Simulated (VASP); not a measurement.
# RuW under changes of volume

One of the cells (14.579 Å³/atom); the others are scaled copies at fixed shape and fractional positions:

```xyz
2
Lattice="2.7638 0.0000 0.0000 -1.3819 2.3935 0.0000 0.0000 0.0000 4.4079" Properties=species:S:1:pos:R:3 pbc="T T T"
W     1.3819    0.7978    0.0000
Ru    0.0000    0.0000    2.2039
```

The cell comes from a database or a generator and needn't be the stable form of this composition.

- Program: VASP 6.6.1
- Functional: PBEsol
- Potentials or basis: VASP PAW PBE potentials, release 64 (W_sv, Ru_pv)
- Cutoff: 520 eV
- k mesh: 10 × 10 × 6
- Occupations: fermi-dirac, width 0.05 eV
- Spin: no spin polarisation

```tsv
volume (Å³/atom)	energy over the lowest point (meV/atom)	pressure (GPa)
13.996	?	?
14.288	6.23	6.8
14.579	0.00	-0.1
14.871	5.62	-6.2
15.163	21.87	-11.7
```

Problem. What does the run at 13.996 Å³/atom give?

Solution. Energy over the lowest point 25.66 meV/atom; pressure 14.5 GPa.

Worked out: A Birch-Murnaghan fit of order 2 (a polynomial in V^(-2/3)) to the other rows has its minimum at 14.58 Å³/atom with B0 = V·E''(V) = 323 GPa at fixed shape and positions, which overstates the stiffness. It gives 25.50 meV/atom at 13.996 Å³/atom, against the run's 25.66, and -dE/dV = 14.4 GPa, against 14.5.

Energies are extrapolated to zero smearing.

Caveats: the PAW data sets were made with another functional, which shifts forces and pressure a little.

Time and hardware: 4 timed runs behind this (PBEsol equation of state; inputs of 2 atoms) needed 22 to 33 s of wall time each, on one MPI rank of AMD EPYC 7R43 (Zen 3). Launch command: `mpirun -np 1 vasp_std > vasp.out`. The hosts were shared, so the times are rough.
